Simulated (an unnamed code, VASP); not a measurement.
# Cross-check of Zn2CdPbSe4 between VASP and the unnamed code

Wanted: the spread between two codes on one cell, functional and k mesh. The cell is invented: As first built, before any earlier steps moved the atoms: it takes the ZnCdSe2 structure with some of its atoms replaced by other elements, volume scaled by an estimate. It may not be a known or stable phase. The cell comes out of the VASP series on this material, whose earlier steps may have relaxed, scaled or displaced it; both programs get it as it stands.

Main program and level: unnamed code; plane waves, with VASP 6.6.1 beside it; single point at PBE.

## 1. Starting point

It takes space group P-4m2 (No. 115, tetragonal). Conventional cell: a = 4.255 Å, b = 4.255 Å, c = 12.689 Å, α = 90.00°, β = 90.00°, γ = 90.00°. Pb has 4 Se at 2.96 Å nearest. Nearest to Cd lie 4 Se at 2.67 Å. Se has 2 Zn at 2.52 Å and 2 Pb at 2.96 Å nearest. Nearest to Se lie 2 Zn at 2.51 Å and 2 Cd at 2.67 Å. Nearest to Zn lie 4 Se at 2.51 to 2.52 Å. As first built, before any earlier steps moved the atoms: sites of the ZnCdSe2 structure (space group 115) filled with other elements, volume scaled by an estimate. Farther neighbours and most contacts between anions are not listed.

## 2. The unnamed code: single point, PBE

The unnamed code runs on its default PAW (the set named soft_2) files.

A single point gives forces, pressure and levels at one fixed geometry, so differences don't come from the geometry; what else differs is listed under the comparison.

Contents of input.yaml:

```yaml
crystal:
  lattice:
    - [4.2551733556, 0.0, 0.0]
    - [0.0, 4.2551733556, 0.0]
    - [0.0, 0.0, 12.688721609]
  atoms:
    - { symbol: Pb, position: [0.0, 0.0, 0.0] }
    - { symbol: Cd, position: [0.0, 0.0, 0.5] }
    - { symbol: Se, position: [0.0, 0.5, 0.8382985083] }
    - { symbol: Se, position: [0.0, 0.5, 0.3726033265] }
    - { symbol: Se, position: [0.5, 0.0, 0.6273966735] }
    - { symbol: Se, position: [0.5, 0.0, 0.1617014917] }
    - { symbol: Zn, position: [0.5, 0.5, 0.7326001105] }
    - { symbol: Zn, position: [0.5, 0.5, 0.2673998895] }
hamiltonian:
  xc: pbe
  pseudopotentials: { kind: paw }
kpoints:
  mp_grid: { grid: [5, 5, 2] }
scf:
  occupations: { method: fermi_dirac, width: 0.05 }
  n_extra_bands: 6
output:
  forces: true
  stress: true
  eigenvalues: true
```

Run with:

```console
$ dft run input.yaml --threads 4 --pin off --max-ram 9216MiB --backend cpu --events-out ev --progress --plain --runs-dir out
```

Numbers of over 12 decimals in the logs are rounded to 6 here.

Log:

```text
scf.n_extra_bands = 6 over 61 filled bands (N_el = 122.0): the run solves 67 bands
Engine: dft, aarch64-unknown-linux-gnu
Pseudopotentials: kind: paw
Pseudopotential: Pb, paw, valence charge 14, recommended cutoff 420 eV (normal), Pb.paw
Pseudopotential: Cd, paw, valence charge 20, recommended cutoff 420 eV (normal), Cd.paw
Pseudopotential: Se, paw, valence charge 16, recommended cutoff 420 eV (normal), Se.paw
Pseudopotential: Zn, paw, valence charge 12, recommended cutoff 420 eV (normal), Zn.paw
Functional definition: PBE
  parameter kappa = 0.804
  parameter beta = 0.066725
  exchange = pbe_x(kappa = kappa, mu = beta*pi^2/3)
  correlation = pbe_c(beta = beta)
Crystal: 8 atoms, lattice volume = 229.748 Å³
Basis set: ecut = 420 eV, 4483 PW (Γ), exchange–correlation on 60×60×180 points (8 copies of the dense FFT grid, shifted against one another)
Bands: 67, of which v1, the nominal top of the filled ones, is band 61 counted from 1 (60 counted from 0)
Symmetry: 8 space group operations
Space group: P-4m2 (ITA 115), of the structure as read, at distance tolerance 6.1e-5 Å
k-points: 12 of 50
Non-local potential: Pb, projectors of the file, l = 0: 2, l = 1: 2, l = 2: 2, l = 3: 2
Non-local potential: Cd, projectors of the file, l = 0: 3, l = 1: 2, l = 2: 2, l = 3: 1
Non-local potential: Se, projectors of the file, l = 0: 2, l = 1: 2, l = 2: 3, l = 3: 1
Non-local potential: Zn, projectors of the file, l = 0: 2, l = 1: 2, l = 2: 3, l = 3: 1
PAW form: soft (Blöchl's): semilocal exchange-correlation on the pseudo side does not see the compensation charge
PAW one-centre angular grid: Pb, 590 points (default); XC on 64 Gauss nodes
PAW one-centre angular grid: Cd, 590 points (default); XC on 64 Gauss nodes
PAW one-centre angular grid: Se, 590 points (default); XC on 64 Gauss nodes
PAW one-centre angular grid: Zn, 590 points (default); XC on 64 Gauss nodes
Initial density: superposition of atomic densities (neutral atoms: chi_scale 0, normalization atom), corrected by the library's trained network
Initial wavefunctions: pseudopotential atomic-orbital guess
Functional: x = pbe(κ = 0.804, μ = 0.219515), c = pbe(β = 0.066725)
SCF iter   1: F=—  HF=-48679.715652 eV  |F-HF|=—  |Δ(HF+E_count)|=         —  Δρ=1.85e-3  dr2=7.07e-2  ethr=1.77e-3  ⟨swp⟩=6.1  Hψ=2918  notcnv=0
preconditioner: auto → Resta (q_TF=auto, 2.455 Å⁻¹)  ε∞=5.1  [insulator: Δε(μ)=1.009 eV  Ē_g=10.422 eV  σ=0.050 eV  W_gap=1.00  n_scr=56 (ndim 8)  ℏωp=21.1 eV  f_vac=0.169  D(μ)=0.00/eV (n_scr^D=0)  ε∞_Penn≈5.1]
SCF iter   2: F=—  HF=-48679.707619 eV  |F-HF|=—  |Δ(HF+E_count)|=   8.03e-3  Δρ=8.79e-4  dr2=8.42e-3  ethr=5.79e-5  ⟨swp⟩=1.4  Hψ=1006  notcnv=0
SCF iter   3: F=—  HF=-48679.706515 eV  |F-HF|=—  |Δ(HF+E_count)|=   1.10e-3  Δρ=3.45e-4  dr2=6.23e-4  ethr=6.90e-6  ⟨swp⟩=2.0  Hψ=938  notcnv=0
SCF iter   4: F=—  HF=-48679.706583 eV  |F-HF|=—  |Δ(HF+E_count)|=   6.77e-5  Δρ=2.18e-4  dr2=1.18e-4  ethr=5.10e-7  ⟨swp⟩=2.0  Hψ=1270  notcnv=0
SCF iter   5: F=—  HF=-48679.706583 eV  |F-HF|=—  |Δ(HF+E_count)|=   1.56e-7  Δρ=1.23e-4  dr2=3.48e-5  ethr=9.65e-8  ⟨swp⟩=2.0  Hψ=1477  notcnv=0
SCF iter   6: F=—  HF=-48679.706530 eV  |F-HF|=—  |Δ(HF+E_count)|=   5.25e-5  Δρ=4.57e-5  dr2=7.24e-6  ethr=2.85e-8  ⟨swp⟩=2.0  Hψ=1082  notcnv=0  defer=7
SCF iter   7: F=—  HF=-48679.706536 eV  |F-HF|=—  |Δ(HF+E_count)|=   5.67e-6  Δρ=1.62e-5  dr2=1.08e-6  ethr=5.93e-9  ⟨swp⟩=2.0  Hψ=1473  notcnv=0  defer=7
SCF iter   8: F=—  HF=-48679.706538 eV  |F-HF|=—  |Δ(HF+E_count)|=   1.92e-6  Δρ=5.36e-6  dr2=1.11e-7  ethr=8.87e-10  ⟨swp⟩=2.0  Hψ=1169  notcnv=0  defer=7
SCF iter   9: F=-48679.706538 eV  HF=-48679.706538 eV  |F-HF|=1.28e-8  |Δ(HF+E_count)|=   2.00e-7  Δρ=2.19e-6  dr2=1.45e-8  ethr=8.20e-11  ⟨swp⟩=8.2  Hψ=3402  notcnv=0
SCF 1 converged in 9 iterations: F = -48679.706538 eV  dr2 = 1.45e-8
  greatest PAW one-centre occupation: 1.000 electrons in one spin orbital (limit 2), on the Cd atom at site 1 (counted from 0), in its partial waves of l = 0
SCF converged after 9 iterations
Free energy (F): -48679.706538 eV
Harris-Foulkes:  -48679.706538 eV  (|F-HF|=1.28e-8)
Internal energy: -48679.706532 eV  (E = F + TS)
E sigma→0 (E₀):  -48679.706535 eV
Entropy (-TS):   -0.000006 eV (-0.001 meV/atom)
Fermi energy:    6.912814 eV
--- Per-component energies (eV) ---
  E_band       = -2226.382351
  E_kinetic    = 1526.292277
  E_local      = -20874.430849  (includes V_loc(G=0)·N_el)
  E_nonlocal   = -770.264637
  E_hartree    = 9766.383348
  E_xc         = -1087.085040
  E_vxc        = -848.148045  (∫ρ·V_xc dr)
  E_paw        = -25789.654981  (= ΣΔE_a)
  E_vpaw       = -792.600248  (= ΣTr[D̂ρ^β])
  E_aug_tail   = -0.003018  (compensation charges beyond the density's cutoff)
  E_ewald      = -11450.943632
  E_smearing   = -0.000006  (= −TS)
  E_closure    = 0.000000  (closes the sum)
  Σ components = -48679.706538   (vs F -48679.706538, Δ=0.00e0)
--- Forces (eV/Å), atoms counted from 1 ---
  atom   1  Pb    -0.00000000     0.00000000     0.00000000
  atom   2  Cd     0.00000000     0.00000000     0.00000000
  atom   3  Se     0.00000000     0.00000000    -0.01590354
  atom   4  Se     0.00000000     0.00000000     0.01590894
  atom   5  Se    -0.00000000     0.00000000    -0.01590894
  atom   6  Se    -0.00000000     0.00000000     0.01590354
  atom   7  Zn     0.00000000     0.00000000     0.00618070
  atom   8  Zn    -0.00000000     0.00000000    -0.00618070
  max |Σ_I F_I| component: 3.47e-18 eV/Å
--- Stress (GPa, compression-positive) ---
        0.093220       0.000000       0.000000
        0.000000       0.093220       0.000000
        0.000000       0.000000       0.084154
  P = ⅓ Tr σ = 0.0902 GPa (0.902 kbar)
--- Band table (eV; the first three rows and the last of 12) ---
  k-point 0: bands = [... 57 lower, 5.1830, 5.4275, 5.8931, 5.8931, 8.0884, 8.3688, 9.1566, 9.4990, ... 2 higher]
  k-point 1: bands = [... 57 lower, 5.4664, 5.6825, 5.6825, 6.3430, 7.3628, 8.8299, 8.9734, 9.4006, ... 2 higher]
  k-point 2: bands = [... 57 lower, 5.2218, 5.2479, 5.7994, 6.3092, 8.3333, 8.6764, 8.8100, 9.6540, ... 2 higher]
  k-point 11: bands = [... 57 lower, 4.2645, 4.3270, 4.4437, 6.0532, 8.0626, 8.1093, 9.8651, 9.8743, ... 2 higher]
```

Wall time 5.2 s (4 threads of Arm Neoverse V2, shared host); peak memory 0.75 GiB.

The column dr2 measures how far the density is from self-consistency, as an energy; F and HF (Harris–Foulkes) agree once it is small.

The run ends at a pressure of 0.09 GPa, with forces up to 0.016 eV/Å.

## 3. VASP: single point, PBE

The same cell, functional, mesh and smearing now go to VASP, with its own data sets and cutoff.

Lines of VASP's logs that name or quote its potential files are left out.

Contents of INCAR:

```
SYSTEM = Zn2CdPbSe4
PREC = Accurate
ENCUT = 400
EDIFF = 1E-06
NELM = 100
ISMEAR = -1
SIGMA = 0.05
LREAL = .FALSE.
ALGO = Normal
GGA = PE
LORBIT = 11
LWAVE = .FALSE.
LCHARG = .TRUE.
ISIF = 2
LELF = .TRUE.
LVHAR = .TRUE.
```

Contents of POSCAR:

```
Zn2CdPbSe4
1.0
    4.2551733556      0.0000000000      0.0000000000
    0.0000000000      4.2551733556      0.0000000000
    0.0000000000      0.0000000000     12.6887216090
Pb Cd Se Zn
1 1 4 2
Direct
    0.0000000000      0.0000000000      0.0000000000
    0.0000000000      0.0000000000      0.5000000000
    0.0000000000      0.5000000000      0.8382985083
    0.0000000000      0.5000000000      0.3726033265
    0.5000000000      0.0000000000      0.6273966735
    0.5000000000      0.0000000000      0.1617014917
    0.5000000000      0.5000000000      0.7326001105
    0.5000000000      0.5000000000      0.2673998895
```

Contents of KPOINTS:

```
Automatic mesh
0
Gamma
5 5 2
0 0 0
```

PAW data sets: Pb_d, Cd, Se and Zn (PBE family, release 64).

Run with:

```console
$ mpirun -np 4 vasp_std
```

Log:

```text
[banner, memory and clock lines left out]
running    4 mpi-ranks, on    1 nodes
 distrk:  each k-point on    4 cores,    1 groups
 distr:  one band on    1 cores,    4 groups

 POSCAR found type information on POSCAR PbCdSeZn
 POSCAR found :  4 types and       8 ions
 LDA part: xc-table for (Slater+PW92), standard interpolation
 POSCAR, INCAR and KPOINTS ok, starting setup
 FFT: planning ... GRIDC
 FFT: planning ... GRID_SOFT
 FFT: planning ... GRID
 WAVECAR not read
 entering main loop
       N       E                     dE             d eps       ncg     rms          rms(c)
DAV:   1     0.579812604556E+03    0.57981E+03   -0.28715E+04  1056   0.142E+03
DAV:   2     0.445096900349E+02   -0.53530E+03   -0.52216E+03  1080   0.381E+02
DAV:   3    -0.232669662608E+02   -0.67777E+02   -0.66247E+02  1280   0.143E+02
DAV:   4    -0.263938091754E+02   -0.31268E+01   -0.31105E+01  1176   0.313E+01
DAV:   5    -0.264973095661E+02   -0.10350E+00   -0.10339E+00  1384   0.617E+00    0.885E+00
DAV:   6    -0.249959710925E+02    0.15013E+01   -0.32944E+00  1612   0.247E+01    0.667E+00
DAV:   7    -0.249751284241E+02    0.20843E-01   -0.19906E+00  1160   0.624E+00    0.282E+00
DAV:   8    -0.249687679819E+02    0.63604E-02   -0.16812E-01  1184   0.336E+00    0.603E-01
DAV:   9    -0.249695684522E+02   -0.80047E-03   -0.17108E-02  1228   0.127E+00    0.217E-01
DAV:  10    -0.249705664999E+02   -0.99805E-03   -0.25669E-03  1204   0.301E-01    0.105E-01
DAV:  11    -0.249711438646E+02   -0.57736E-03   -0.57419E-04  1172   0.168E-01    0.384E-02
DAV:  12    -0.249712731885E+02   -0.12932E-03   -0.22463E-04  1236   0.136E-01    0.115E-02
DAV:  13    -0.249712804613E+02   -0.72728E-05   -0.30033E-05  1264   0.478E-02    0.590E-03
DAV:  14    -0.249712871892E+02   -0.67279E-05   -0.15130E-05  1160   0.154E-02    0.282E-03
DAV:  15    -0.249712872374E+02   -0.48231E-07   -0.17620E-06   936   0.121E-02
   1 F= -.24971287E+02 E0= -.24971284E+02  d E =-.560249E-05
```

Parts of OUTCAR (step 3):

```text
ion  position               nearest neighbor table
   1  0.000  0.000  0.000-   3 2.96   6 2.96   3 2.96   6 2.96
   2  0.000  0.000  0.500-   4 2.67   5 2.67   4 2.67   5 2.67
   3  0.000  0.500  0.838-   7 2.52   7 2.52   1 2.96   1 2.96
   4  0.000  0.500  0.373-   8 2.51   8 2.51   2 2.67   2 2.67
   5  0.500  0.000  0.627-   7 2.51   7 2.51   2 2.67   2 2.67
   6  0.500  0.000  0.162-   8 2.52   8 2.52   1 2.96   1 2.96
   7  0.500  0.500  0.733-   5 2.51   5 2.51   3 2.52   3 2.52
   8  0.500  0.500  0.267-   4 2.51   4 2.51   6 2.52   6 2.52

  LATTYP: Found a simple tetragonal cell.
 ALAT       =     4.2551733556
 C/A-ratio  =     2.9819517441

 Subroutine GETGRP returns: Found  8 space group operations
 (whereof  8 operations were pure point group operations)

The static configuration has the point symmetry D_2d.

 Found     12 irreducible k-points:

   k-points           NKPTS =     12   k-points in BZ     NKDIM =     12   number of bands    NBANDS=     44

   dimension x,y,z NGX =    28 NGY =   28 NGZ =   84
   dimension x,y,z NGXF=    56 NGYF=   56 NGZF=  168

   ENCUT  =  400.0 eV  29.40 Ry    5.42 a.u.   6.94  6.94 20.69*2*pi/ulx,y,z

   NELECT =      74.0000    total number of electrons

 k-points in reciprocal lattice and weights: Automatic mesh
   0.00000000  0.00000000  0.00000000       0.020
   0.20000000  0.00000000  0.00000000       0.080
   0.40000000  0.00000000  0.00000000       0.080
   0.20000000  0.20000000  0.00000000       0.080
   0.40000000  0.20000000  0.00000000       0.160
   0.40000000  0.40000000  0.00000000       0.080
   0.00000000  0.00000000  0.50000000       0.020
   0.20000000  0.00000000  0.50000000       0.080
   0.40000000  0.00000000  0.50000000       0.080
   0.20000000  0.20000000  0.50000000       0.080
   0.40000000  0.20000000  0.50000000       0.160
   0.40000000  0.40000000  0.50000000       0.080

 average (electrostatic) potential at core
       1 -95.4380       2 -39.4628       3 -55.8518       4 -55.9994       5 -55.9994
       6 -55.8518       7 -37.2236       8 -37.2236

 E-fermi :   2.2765

 k-point     1 :       0.0000    0.0000    0.0000
  band No.  band energies     occupation
    ...
     33       0.5159      2.00000
     34       0.5442      2.00000
     35       0.7917      2.00000
     36       1.2590      2.00000
     37       1.2590      2.00000
     38       3.4506      0.00000
     39       3.7334      0.00000
     40       4.5171      0.00000
     41       4.8610      0.00000
     42       4.9002      0.00000
    ...

 k-point     2 :       0.2000    0.0000    0.0000
  band No.  band energies     occupation
    ...
     33       0.0688      2.00000
     34       0.5871      2.00000
     35       0.6118      2.00000
     36       1.1653      2.00000
     37       1.6727      1.99999
     38       3.6965      0.00000
     39       4.0411      0.00000
     40       4.1718      0.00000
     41       5.0142      0.00000
     42       5.2023      0.00000
    ...

 k-point     3 :       0.4000    0.0000    0.0000
  band No.  band energies     occupation
    ...
     33       0.2882      2.00000
     34       0.2917      2.00000
     35       0.6663      2.00000
     36       0.8771      2.00000
     37       1.2195      2.00000
     38       3.0284      0.00000
     39       4.3582      0.00000
     40       4.6086      0.00000
     41       5.0453      0.00000
     42       5.3451      0.00000
    ...

  Total        0.0597301      0.0597301      0.0369842      0.0000000      0.0000000      0.0000000
  in kB        0.4165350      0.4165350      0.2579139      0.0000000      0.0000000      0.0000000
  external PRESSURE =       0.3636613 kB  Pullay stress =       0.0000000 kB

  energy-cutoff  :      400.00
  volume of cell :      229.75
      direct lattice vectors                 reciprocal lattice vectors
     4.255173356  0.000000000  0.000000000     0.235008052  0.000000000  0.000000000
     0.000000000  4.255173356  0.000000000     0.000000000  0.235008052  0.000000000
     0.000000000  0.000000000 12.688721609     0.000000000  0.000000000  0.078810146

 POSITION                                       TOTAL-FORCE (eV/Angst)
 -----------------------------------------------------------------------------------
      0.00000      0.00000      0.00000         0.000000     -0.000000      0.000000
      0.00000      0.00000      6.34436        -0.000000      0.000000      0.000000
      0.00000      2.12759     10.63694         0.000000      0.000000     -0.001296
      0.00000      2.12759      4.72786         0.000000      0.000000      0.000947
      2.12759      0.00000      7.96086         0.000000     -0.000000     -0.000947
      2.12759      0.00000      2.05179         0.000000      0.000000      0.001296
      2.12759      2.12759      9.29576         0.000000      0.000000      0.008265
      2.12759      2.12759      3.39296         0.000000     -0.000000     -0.008265
 -----------------------------------------------------------------------------------
    total drift:                                0.000000      0.000000      0.000000

  FREE ENERGIE OF THE ION-ELECTRON SYSTEM (eV)
  ---------------------------------------------------
  free  energy   TOTEN  =       -24.9712872374 eV

  energy  without entropy=      -24.9712816349  energy(sigma->0) =      -24.97128444

 total charge
# of ion       s       p       d       tot
------------------------------------------
    1        1.485   0.569   9.826  11.880
    2        0.442   0.296   9.548  10.286
    3        1.454   2.364   0.018   3.836
    4        1.444   2.379   0.022   3.845
    5        1.444   2.379   0.022   3.845
    6        1.454   2.364   0.018   3.836
    7        0.518   0.384   9.781  10.682
    8        0.518   0.384   9.781  10.682
--------------------------------------------------
tot          8.758  11.119  39.016  58.893

[... 3 further parts left out ...]
```

The run ends at a pressure of 0.04 GPa, with forces up to 0.0083 eV/Å.

## 4. Differences

Known differences besides the PAW data sets themselves: the data sets hold 122 valence electrons in the unnamed code (default PAW (the set named soft_2) files) and 74 in VASP; the cutoff is 420 eV in the unnamed code and 400 eV in VASP; VASP leaves aspherical gradient terms in its spheres out (LASPH is not set), the unnamed code keeps them. Total energies have different zeros and are not compared.

Compared:

```tsv
quantity	unnamed code	VASP	difference
pressure (GPa)	0.09	0.04	+0.05
gap on the k mesh (eV)	1.004	1.006	-0.002
```

At this near-relaxed geometry the largest component of a force difference is 15 meV/Å. The unnamed code's pressure holds a Pulay correction of 0.03 GPa; VASP's holds none.

## 5. What came out

| Property | Result |
| --- | --- |
| difference in gap on the k mesh (single point, PBE) | -0.0016 eV |
| r.m.s. force difference (single point, PBE) | 6.1 meV/Å |

In words: The r.m.s. force difference is 6.1 meV/Å (single point, PBE), within the 12 meV/Å picked in this series as the mark of a large difference. How closely two codes agree says nothing of how well the functional describes the real material.

[Lines on the potential files, build, host, timing and source positions are cut from VASP's logs without a mark.]

[Logs are printed without paths, hosts, clocks, repeated set-up lines and the standing remarks that a program may print on its own settings, such as how far it seeks lower states.]

[Hosts, paths, dates, database ids (printed as entryN), source tags and the programs' standing remarks are cut or masked in the printed files.]
